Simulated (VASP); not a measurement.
# LuTl3 (Pm-3m) in VASP: single point with r2SCAN

Aim: the single point of LuTl3 with r2SCAN.

All numbers are computed with VASP 6.6.1; they aren't measurements. Logs are shortened: lines on timing, memory, paths and dates and some standing lists are left out, and cuts for length are marked.

## 1. Starting point

It takes space group Pm-3m (No. 221, cubic). The conventional cell has a = 4.710 Å, b = 4.710 Å, c = 4.710 Å, α = 90.00°, β = 90.00°, γ = 90.00°. Around Tl (site symmetry 4/mmm) lie 8 Tl at 3.33 Å and 4 Lu at 3.33 Å. Around Lu (site symmetry m-3m) lie 12 Tl at 3.33 Å.

## 2. Single point, r2SCAN

Contents of POSCAR:

```
LuTl3
1.0
    4.7096751100      0.0000000000      0.0000000000
    0.0000000000      4.7096751100      0.0000000000
    0.0000000000      0.0000000000      4.7096751100
Tl Lu
3 1
Direct
    0.0000000000      0.5000000000      0.5000000000
    0.5000000000      0.0000000000      0.5000000000
    0.5000000000      0.5000000000      0.0000000000
    0.0000000000      0.0000000000      0.0000000000
```

Contents of INCAR.step1:

```
SYSTEM = LuTl3
PREC = Accurate
ENCUT = 520
ISMEAR = -1
SIGMA = 0.1
LREAL = .False.
LASPH = .True.
NELM = 100
NBANDS = 40
GGA = PE
ALGO = Normal
EDIFF = 1E-4
LWAVE = .True.
LCHARG = .False.
```

Contents of INCAR.step2:

```
SYSTEM = LuTl3
PREC = Accurate
ENCUT = 520
EDIFF = 1E-6
ISMEAR = -1
SIGMA = 0.1
LREAL = .False.
LASPH = .True.
NELM = 100
ALGO = Normal
ISIF = 2
LWAVE = .False.
LCHARG = .True.
METAGGA = R2SCAN
LMIXTAU = .True.
LELF = .True.
LVHAR = .True.
NBANDS = 40
ISTART = 1
```

Contents of KPOINTS:

```
regular mesh
0
Gamma
  7 7 7
  0 0 0
```

Potentials or basis: VASP PAW PBE potentials, release 64 (Tl_d, Lu).

Run with:

```
$ cat potpaw_PBE.64/Tl_d/POTCAR potpaw_PBE.64/Lu/POTCAR > POTCAR
$ cp INCAR.step1 INCAR
$ mpirun -np 1 vasp_std > vasp.out
$ cp INCAR.step2 INCAR
$ mpirun -np 1 vasp_std > vasp.out
```

OUTCAR:

```text
SYSTEM = LuTl3
   PREC = Accurate
   ENCUT = 520
   EDIFF = 1E-6
   ISMEAR = -1
   LREAL = .False.
   LASPH = .True.
   NELM = 100
   ISIF = 2
   METAGGA = R2SCAN
   ISTART = 1

 ion  position               nearest neighbor table
   1  0.000  0.500  0.500-   2 3.33   3 3.33   4 3.33   3 3.33   4 3.33   2 3.33   4 3.33   4 3.33
                             2 3.33   3 3.33   3 3.33   2 3.33
   2  0.500  0.000  0.500-   1 3.33   3 3.33   4 3.33   3 3.33   4 3.33   1 3.33   3 3.33   3 3.33
                             1 3.33   4 3.33   4 3.33   1 3.33
   3  0.500  0.500  0.000-   1 3.33   2 3.33   4 3.33   1 3.33   2 3.33   2 3.33   4 3.33   2 3.33
                             1 3.33   4 3.33   1 3.33   4 3.33
   4  0.000  0.000  0.000-   1 3.33   2 3.33   3 3.33   1 3.33   2 3.33   1 3.33   3 3.33   1 3.33
                             2 3.33   3 3.33   2 3.33   3 3.33

  LATTYP: Found a simple cubic cell.
 ALAT       =     4.7096751100

  Lattice vectors:

 A1 = (   4.7096751100,   0.0000000000,   0.0000000000)
 A2 = (   0.0000000000,   4.7096751100,   0.0000000000)
 A3 = (   0.0000000000,   0.0000000000,   4.7096751100)

Analysis of symmetry for initial positions (statically):
=====================================================================
 Subroutine PRICEL returns:
 Original cell was already a primitive cell.

 Routine SETGRP: Setting up the symmetry group for a
 simple cubic supercell.

 Subroutine GETGRP returns: Found 48 space group operations
 (whereof 48 operations were pure point group operations)
 out of a pool of 48 trial point group operations.

The static configuration has the point symmetry O_h .

Analysis of symmetry for dynamics (positions and initial velocities):
=====================================================================
 Subroutine PRICEL returns:
 Original cell was already a primitive cell.

 Routine SETGRP: Setting up the symmetry group for a
 simple cubic supercell.

 Subroutine GETGRP returns: Found 48 space group operations
 (whereof 48 operations were pure point group operations)
 out of a pool of 48 trial point group operations.

The dynamic configuration has the point symmetry O_h .

 Subroutine INISYM returns: Found 48 space group operations
 (whereof 48 operations are pure point group operations),
 and found     1 'primitive' translations

[... 92 lines left out ...]
   NELM   =    100;   NELMIN=  2; NELMDL=  0     # of ELM steps
   EDIFF  = 0.1E-05   stopping-criterion for ELM
   LREAL  =      F    real-space projection
   EDIFFG = 0.1E-04   stopping-criterion for IOM
   NSW    =      0    number of steps for IOM
   IBRION =     -1    ionic relax: 0-MD 1-quasi-New 2-CG
   NFREE  =      0    steps in history (QN), initial steepest desc. (CG)
   ISIF   =      2    stress and relaxation
   ISYM   =      2    0-nonsym 1-usesym 2-fastsym
   POTIM  = 0.5000    time-step for ionic-motion
   TEBEG  =    0.0;   TEEND  =   0.0 temperature during run
   PSTRESS=    0.0 pullay stress
   NELECT =      64.0000    total number of electrons
   NUPDOWN=      -1.0000    fix difference up-down
   EMIN   =  10.00;   EMAX   =-10.00  energy-range for DOS
   EFERMI =   0.00;   METHOD = LEGACY
   ISMEAR =    -1;   SIGMA  =   0.10  broadening in eV -4-tet -1-fermi 0-gaus
   EFERMI_NEDOS =   21; number of points for ismear=-14 and -15
   IALGO  =     38    algorithm
   IMIX   =      4    mixing-type and parameters
     AMIX     =   0.40;   BMIX     =  1.00
     AMIX_MAG =   1.60;   BMIX_MAG =  1.00
  volume/ion in A,a.u.               =      26.12       176.24
  Fermi-wavevector in a.u.,A,eV,Ry     =   1.390413  2.627500 26.303447  1.933249
  Thomas-Fermi vector in A             =   2.514351
   LORBIT       =      0    0 simple, 1 ext, 2 COOP (PROOUT), +10 PAW based schemes
   METAGGA = R2SCAN    functional components
   LHFCALC =     F    Hartree Fock is set to
   AEXX    =    0.0000 exact exchange contribution
   IVDW    =     0    specifies the selected vdW correction
   LEPSILON=     F    determine dielectric tensor
   LRPA    =     F    only Hartree local field effects (RPA)
 non-spin polarized calculation
  energy-cutoff  :      520.00
  volume of cell :      104.47
 maximum number of plane-waves:      2849
 NGX is ok and might be reduce to    36
   NGX = 17   NGY = 17   NGZ = 17

 number of electron      63.9999971 magnetization

 Free energy of the ion-electron system (eV)
  ---------------------------------------------------
  ext. energy  EPLUGINS =         0.00000000
  ---------------------------------------------------
  free energy    TOTEN  =      -198.33210108 eV

  energy without entropy =     -198.27116703  energy(sigma->0) =     -198.30163406

 E-fermi :   6.4866     XC(G=0): -11.6770

 val. band max:        6.4813195915   @ k =   0.1429   0.1429   0.1429
 cond. band min:       6.5616497085   @ k =   0.4286   0.2857   0.0000
 fundamental gap:      0.0803301170
 Fermi energy:         6.4865540572

 k-point     1 :       0.0000    0.0000    0.0000
  band No.  band energies     occupation
      1     -52.4537      2.00000
      2     -22.4420      2.00000
      3     -22.4420      2.00000
      4     -22.4420      2.00000
      5      -6.1332      2.00000
      6      -6.1049      2.00000
[... 849 lines left out ...]
     39      10.6931      0.00000
     40      14.9440      0.00000

------------------------ aborting loop because EDIFF is reached ----------------------------------------

  FORCE on cell =-STRESS in cart. coord.  units (eV):
  Direction    XX          YY          ZZ          XY          YZ          ZX
  --------------------------------------------------------------------------------------
  -------------------------------------------------------------------------------------
  Total       -0.2846126     -0.2846126     -0.2846126     -0.0000000     -0.0000000      0.0000000
  in kB       -4.3650766     -4.3650766     -4.3650766     -0.0000000     -0.0000000      0.0000000
  external PRESSURE =      -4.3650766 kB  Pullay stress =       0.0000000 kB

 VOLUME and BASIS-vectors are now :
 -----------------------------------------------------------------------------
  energy-cutoff  :      520.00
  volume of cell :      104.47
      direct lattice vectors                 reciprocal lattice vectors
     4.709675110  0.000000000  0.000000000     0.212328871  0.000000000  0.000000000
     0.000000000  4.709675110  0.000000000     0.000000000  0.212328871  0.000000000
     0.000000000  0.000000000  4.709675110     0.000000000  0.000000000  0.212328871

 POSITION                                       TOTAL-FORCE (eV/Angst)
 -----------------------------------------------------------------------------------
      0.00000      2.35484      2.35484         0.000000      0.000000      0.000000
      2.35484      0.00000      2.35484         0.000000      0.000000      0.000000
      2.35484      2.35484      0.00000         0.000000      0.000000      0.000000
      0.00000      0.00000      0.00000         0.000000      0.000000      0.000000
 -----------------------------------------------------------------------------------
    total drift:                                0.000000      0.000000      0.000000

  FREE ENERGIE OF THE ION-ELECTRON SYSTEM (eV)
  ---------------------------------------------------
  free  energy   TOTEN  =      -198.3321010839 eV

  energy  without entropy=     -198.2711670326  energy(sigma->0) =     -198.30163406
```

It took 2.9 min on 1 thread of Intel Xeon Platinum 8488C (Sapphire Rapids), shared host; peak memory 0.26 GiB.

Results:

```
Free energy            : -198.3321 eV
Pressure               : -0.4 GPa
Band gap on the k mesh : none (metal or under the smearing width)
```

Levels at points of the mesh, in eV from the Fermi level:
```
           k point  band 28  band 29  band 30  band 31  band 32  band 33  band 34  band 35  band 36  band 37
(0.00, 0.00, 0.00)    -4.10    -4.10    -1.65    -1.65    -1.65     2.57     2.57     2.57     2.70     3.08
```

Caveat: the PAW data sets were made with another functional, which shifts forces and pressure a little. Spin-orbit coupling is left out, which matters for the levels of Lu, Tl.
